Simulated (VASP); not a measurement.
# NiBi (P6_3/mmc) in VASP: a series of runs

The runs below take NiBi through single point, with PBEsol.

All numbers are computed with VASP 6.6.1; they aren't measurements. Logs are shortened: lines on timing, memory, paths and dates and some standing lists are left out, and cuts for length are marked.

**1. The cell of the first run**

The structure is hexagonal, space group P6_3/mmc (No. 194). Conventional cell: a = 4.225 Å, b = 4.225 Å, c = 5.380 Å, α = 90.00°, β = 90.00°, γ = 120.00°. Within 3.5 Å of Ni (site symmetry -3m) lie 2 Ni at 2.69 Å and 6 Bi at 2.79 Å. Within 3.7 Å of Bi (site symmetry -6m2) lie 6 Ni at 2.79 Å and 6 Bi at 3.63 Å.

**2. Single point, PBEsol, collinear spin, ferromagnetic start**

Input file INCAR:

```
ALGO     = Normal         # electronic algorithm
EDIFF    = 1E-7           # SCF threshold, eV
ENCUT    = 520            # plane-wave cutoff, eV
GGA      = PS             # functional
ISIF     = 2              # what is computed and relaxed
ISMEAR   = 1              # smearing method
ISPIN    = 2              # spin polarisation
LASPH    = True           # aspherical terms in the spheres
LCHARG   = False          # write CHGCAR
LMAXMIX  = 4              # l up to which the mixer works
LORBIT   = 11             # projections on sites
LREAL    = False          # projectors in reciprocal space
LWAVE    = False          # write WAVECAR
MAGMOM   = 1.5 1.5 0 0    # initial moments
NBANDS   = 37             # bands
NELM     = 150            # most SCF steps
PREC     = Accurate       # precision mode
SIGMA    = 0.01           # smearing width, eV
```

Input file KPOINTS:

```
k-points
0
Gamma
  8 8 5
```

Input file POSCAR:

```
NiBi
1.0
    4.2249449785      0.0000000000      0.0000000000
   -2.1124724892      3.6589096845      0.0000000000
    0.0000000000      0.0000000000      5.3800730325
Ni Bi
2 2
Direct
    0.0000000000      0.0000000000      0.5000000000
    0.0000000000      0.0000000000      0.0000000000
    0.3333333333      0.6666666667      0.2500000000
    0.6666666667      0.3333333333      0.7500000000
```

Potentials or basis: VASP PAW PBE potentials, release 64 (Ni, Bi_d).

Started as:

```console
$ cat potpaw_PBE.64/Ni/POTCAR potpaw_PBE.64/Bi_d/POTCAR > POTCAR
$ mpirun -np 1 vasp_std > vasp.out
```

OUTCAR:

```text
EDIFF = 1E-7
   ENCUT = 520
   GGA = PS
   ISIF = 2
   ISMEAR = 1
   ISPIN = 2
   LASPH = True
   LORBIT = 11
   LREAL = False
   NELM = 150
   PREC = Accurate

 ion  position               nearest neighbor table
   1  0.000  0.000  0.500-   2 2.69   2 2.69   4 2.79   3 2.79   4 2.79   3 2.79   4 2.79   3 2.79

   2  0.000  0.000  0.000-   1 2.69   1 2.69   4 2.79   3 2.79   4 2.79   3 2.79   4 2.79   3 2.79

   3  0.333  0.667  0.250-   1 2.79   2 2.79   1 2.79   2 2.79   1 2.79   2 2.79   4 3.63   4 3.63
                             4 3.63   4 3.63   4 3.63   4 3.63
   4  0.667  0.333  0.750-   1 2.79   2 2.79   1 2.79   2 2.79   1 2.79   2 2.79   3 3.63   3 3.63
                             3 3.63   3 3.63   3 3.63   3 3.63

  LATTYP: Found a hexagonal cell.
 ALAT       =     4.2249449785
 C/A-ratio  =     1.2734066502

  Lattice vectors:

 A1 = (   4.2249449785,   0.0000000000,   0.0000000000)
 A2 = (  -2.1124724892,   3.6589096845,   0.0000000000)
 A3 = (   0.0000000000,   0.0000000000,   5.3800730325)

Analysis of symmetry for initial positions (statically):
=====================================================================
 Subroutine PRICEL returns:
 Original cell was already a primitive cell.

 Routine SETGRP: Setting up the symmetry group for a
 hexagonal supercell.

 Subroutine GETGRP returns: Found 24 space group operations
 (whereof 12 operations were pure point group operations)
 out of a pool of 24 trial point group operations.

The static configuration has the point symmetry D_3d.
 The point group associated with its full space group is D_6h.

Analysis of symmetry for dynamics (positions and initial velocities):
=====================================================================
 Subroutine PRICEL returns:
 Original cell was already a primitive cell.

 Routine SETGRP: Setting up the symmetry group for a
 hexagonal supercell.

 Subroutine GETGRP returns: Found 24 space group operations
 (whereof 12 operations were pure point group operations)
 out of a pool of 24 trial point group operations.

The dynamic configuration has the point symmetry D_3d.
 The point group associated with its full space group is D_6h.

Analysis of structural, dynamic, and magnetic symmetry:
=====================================================================
 Subroutine PRICEL returns:
 Original cell was already a primitive cell.

 Routine SETGRP: Setting up the symmetry group for a
 hexagonal supercell.

[... 131 lines left out ...]
  Fermi-wavevector in a.u.,A,eV,Ry     =   1.381692  2.611019 25.974506  1.909072
  Thomas-Fermi vector in A             =   2.506453
   LORBIT       =     11    0 simple, 1 ext, 2 COOP (PROOUT), +10 PAW based schemes
   GGA     = PS    functional components
   LHFCALC =     F    Hartree Fock is set to
   AEXX    =    0.0000 exact exchange contribution
   IVDW    =     0    specifies the selected vdW correction
   LEPSILON=     F    determine dielectric tensor
   LRPA    =     F    only Hartree local field effects (RPA)
 spin polarized calculation
 Methfessel and Paxton  Order N= 1 SIGMA  =   0.01
  energy-cutoff  :      520.00
  volume of cell :       83.17
 maximum number of plane-waves:      2253
 NGX is ok and might be reduce to    32
   NGX = 15   NGY = 15   NGZ = 21

 number of electron      50.0000019 magnetization       0.4709166

 number of electron      50.0000018 magnetization      -0.0897792

 Free energy of the ion-electron system (eV)
  ---------------------------------------------------
  ext. energy  EPLUGINS =         0.00000000
  ---------------------------------------------------
  free energy    TOTEN  =       -20.90498882 eV

  energy without entropy =      -20.90500255  energy(sigma->0) =      -20.90499340

 E-fermi :   7.9931     XC(G=0): -11.2464

 val. band max:        7.9865279333   @ k =   0.3750   0.1250   0.4000
 cond. band min:       8.0109274173   @ k =   0.3750   0.1250   0.4000
 fundamental gap:      0.0243994839
 Fermi energy:         7.9930770736

 spin component 1

 k-point     1 :       0.0000    0.0000    0.0000
  band No.  band energies     occupation
      1     -14.6307      1.00000
      2     -14.6307      1.00000
      3     -14.6022      1.00000
      4     -14.5663      1.00000
      5     -14.5606      1.00000
      6     -14.5606      1.00000
[... 949 lines left out ...]
     36      18.0085      0.00000
     37      19.0120      0.00000

 [... further k-points ...]

 spin component 2

 k-point     1 :       0.0000    0.0000    0.0000
  band No.  band energies     occupation
      1     -14.6320      1.00000
      2     -14.6320      1.00000
      3     -14.6035      1.00000
      4     -14.5676      1.00000
      5     -14.5615      1.00000
      6     -14.5615      1.00000
[... 949 lines left out ...]
     36      17.9993      0.00000
     37      19.0035      0.00000

 [... further k-points ...]
[... 5 lines left out ...]
  --------------------------------------------------------------------------------------
  -------------------------------------------------------------------------------------
  Total       -4.0805126     -4.0805126     -4.4827381     -0.0000000     -0.0000000      0.0000000
  in kB      -78.6075721    -78.6075722    -86.3561023     -0.0000000     -0.0000000      0.0000000
  external PRESSURE =     -81.1904155 kB  Pullay stress =       0.0000000 kB

 VOLUME and BASIS-vectors are now :
 -----------------------------------------------------------------------------
  energy-cutoff  :      520.00
  volume of cell :       83.17
      direct lattice vectors                 reciprocal lattice vectors
     4.224944978  0.000000000  0.000000000     0.236689473  0.136652731  0.000000000
    -2.112472489  3.658909685  0.000000000     0.000000000  0.273305462  0.000000000
     0.000000000  0.000000000  5.380073033     0.000000000  0.000000000  0.185871083

 POSITION                                       TOTAL-FORCE (eV/Angst)
 -----------------------------------------------------------------------------------
      0.00000      0.00000      2.69004        -0.000000      0.000000      0.000000
      0.00000      0.00000      0.00000        -0.000000      0.000000      0.000000
     -0.00000      2.43927      1.34502         0.000000     -0.000000     -0.000000
      2.11247      1.21964      4.03505         0.000000      0.000000      0.000000
 -----------------------------------------------------------------------------------
    total drift:                                0.000000     -0.000000      0.000000

  FREE ENERGIE OF THE ION-ELECTRON SYSTEM (eV)
  ---------------------------------------------------
  free  energy   TOTEN  =       -20.9049888231 eV

  energy  without entropy=      -20.9050025516  energy(sigma->0) =      -20.90499340

 total charge

# of ion       s       p       d       tot
------------------------------------------
    1        0.416   0.334   8.427   9.176
    2        0.416   0.334   8.427   9.176
    3        1.483   1.368   9.946  12.798
    4        1.483   1.368   9.946  12.798
--------------------------------------------------
tot          3.798   3.404  36.746  43.948

 magnetization (x)

# of ion       s       p       d       tot
------------------------------------------
    1       -0.001  -0.001  -0.035  -0.036
    2       -0.001  -0.001  -0.035  -0.036
    3       -0.001  -0.003  -0.000  -0.004
    4       -0.001  -0.003  -0.000  -0.004
--------------------------------------------------
tot         -0.003  -0.008  -0.070  -0.081
```

OSZICAR:

```text
N       E                     dE             d eps       ncg     rms          rms(c)
DAV:   1     0.509301624340E+03    0.50930E+03   -0.23473E+04  4448   0.176E+03
DAV:   2     0.343479841432E+02   -0.47495E+03   -0.45592E+03  4450   0.453E+02
DAV:   3    -0.197648046758E+02   -0.54113E+02   -0.52439E+02  4801   0.166E+02
DAV:   4    -0.218822963061E+02   -0.21175E+01   -0.21099E+01  5194   0.342E+01
DAV:   5    -0.219846989651E+02   -0.10240E+00   -0.10239E+00  6487   0.644E+00    0.133E+01
DAV:   6    -0.268528886240E+02   -0.48682E+01   -0.24201E+01  5024   0.610E+01    0.223E+01
DAV:   7    -0.209788504224E+02    0.58740E+01   -0.94564E+00  5287   0.422E+01    0.380E+00
DAV:   8    -0.209379421540E+02    0.40908E-01   -0.11868E+00  5915   0.102E+01    0.241E+00
DAV:   9    -0.209042191931E+02    0.33723E-01   -0.27167E-01  5411   0.493E+00    0.493E-01
DAV:  10    -0.209055206025E+02   -0.13014E-02   -0.10059E-02  5286   0.937E-01    0.185E-01
DAV:  11    -0.209049821579E+02    0.53844E-03   -0.16232E-03  6097   0.436E-01    0.878E-02
DAV:  12    -0.209049687350E+02    0.13423E-04   -0.26330E-04  5268   0.197E-01    0.623E-02
DAV:  13    -0.209049886778E+02   -0.19943E-04   -0.37959E-05  5451   0.794E-02    0.307E-02
DAV:  14    -0.209049907043E+02   -0.20265E-05   -0.90646E-06  5692   0.355E-02    0.137E-02
DAV:  15    -0.209049892365E+02    0.14678E-05   -0.28873E-06  5906   0.171E-02    0.838E-03
DAV:  16    -0.209049890672E+02    0.16934E-06   -0.31563E-07  4452   0.471E-03    0.315E-03
DAV:  17    -0.209049888746E+02    0.19256E-06   -0.88612E-08  3280   0.318E-03    0.512E-04
DAV:  18    -0.209049888231E+02    0.51539E-07   -0.26190E-08  2750   0.143E-03
   1 F= -.20904989E+02 E0= -.20904993E+02  d E =0.137285E-04  mag=    -0.0897
```

It took 3.1 min on 1 thread of Intel Xeon Platinum 8259CL at 2.50GHz (Skylake/Cascade Lake), shared host; peak memory 0.3 GiB.

What came out:

```
Free energy                                           : -20.9050 eV
Pressure                                              : -8.1 GPa
Net moment                                            : -0.09 μB per cell
Site moments                                          : Ni -0.04; Bi -0.00 μB
Valence electrons inside the program's atomic spheres : Ni 9.18; Bi 12.80
```

Caveat: the cell stands under tension; the PAW data sets were made with another functional, which shifts forces and pressure a little; spin-orbit coupling is left out, which moves the levels of the heavy elements.

**3. Single point, PBEsol, collinear spin, ferromagnetic start**

This run uses another cell than the first one, of 17.71 Å³/atom.

Input file INCAR:

```
PREC = Accurate
ENCUT = 520
EDIFF = 1E-6
ISMEAR = 1
SIGMA = 0.01
LREAL = F
LASPH = T
NELM = 150
ALGO = Normal
ISIF = 2
LWAVE = F
LCHARG = T
ISPIN = 2
MAGMOM = 1.5 1.5 0 0
LORBIT = 11
LMAXMIX = 4
GGA = PS
LELF = T
LVHAR = T
NBANDS = 37
```

Input file KPOINTS:

```
regular mesh
0
Gamma
  8 8 5
```

Input file POSCAR:

```
NiBi
1.0
    4.0050605053      0.0000000000      0.0000000000
   -2.0025302527      3.4684841447      0.0000000000
    0.0000000000      0.0000000000      5.1000706821
Ni Bi
2 2
Direct
    0.0000000000      0.0000000000      0.5000000000
    0.0000000000      0.0000000000      0.0000000000
    0.3333333333      0.6666666667      0.2500000000
    0.6666666667      0.3333333333      0.7500000000
```

Potentials or basis: VASP PAW PBE potentials, release 64 (Ni, Bi_d).

Started as:

```console
$ cat potpaw_PBE.64/Ni/POTCAR potpaw_PBE.64/Bi_d/POTCAR > POTCAR
$ mpirun -np 1 vasp_std > vasp.out
```

Wall time 3.1 min (1 thread of Intel Xeon Platinum 8488C (Sapphire Rapids), shared host); peak memory 0.28 GiB.

It converged, with:

```yaml
Free_energy: -21.0137 eV
Pressure: 7.8 GPa
Band_gap_on_the_k_mesh: zero (filled and empty bands overlap)
Net_moment: -0.02 μB per cell
Valence_electrons_inside_the_program's_atomic_spheres: Ni 9.43; Bi 12.95
```

Stress tensor (GPa, compression positive):
```
8.09 0.00 0.00
0.00 8.09 0.00
0.00 0.00 7.37
```

Levels at points of the mesh, in eV from the Fermi level:
Spin up:
```csv
k point,band 21,band 22,band 23,band 24,band 25,band 26,band 27,band 28,band 29,band 30
"(0.00, 0.00, 0.00)",-1.16,-1.16,0.16,0.89,0.89,2.66,2.66,2.86,4.18,4.65
"(0.50, 0.00, 0.00)",-1.97,-1.69,-1.43,-1.21,-1.13,-0.68,1.45,3.69,4.42,5.27
```
Spin down:
```
           k point  band 22  band 23  band 24  band 25  band 26  band 27  band 28  band 29
(0.00, 0.00, 0.00)    -1.16     0.15     0.89     0.89     2.66     2.66     2.86     4.18
(0.50, 0.00, 0.00)    -1.69    -1.43    -1.21    -1.14    -0.68     1.44     3.68     4.42
```

Caveat: the cell stands under pressure; the PAW data sets were made with another functional, which shifts forces and pressure a little; spin-orbit coupling is left out, which moves the levels of the heavy elements.
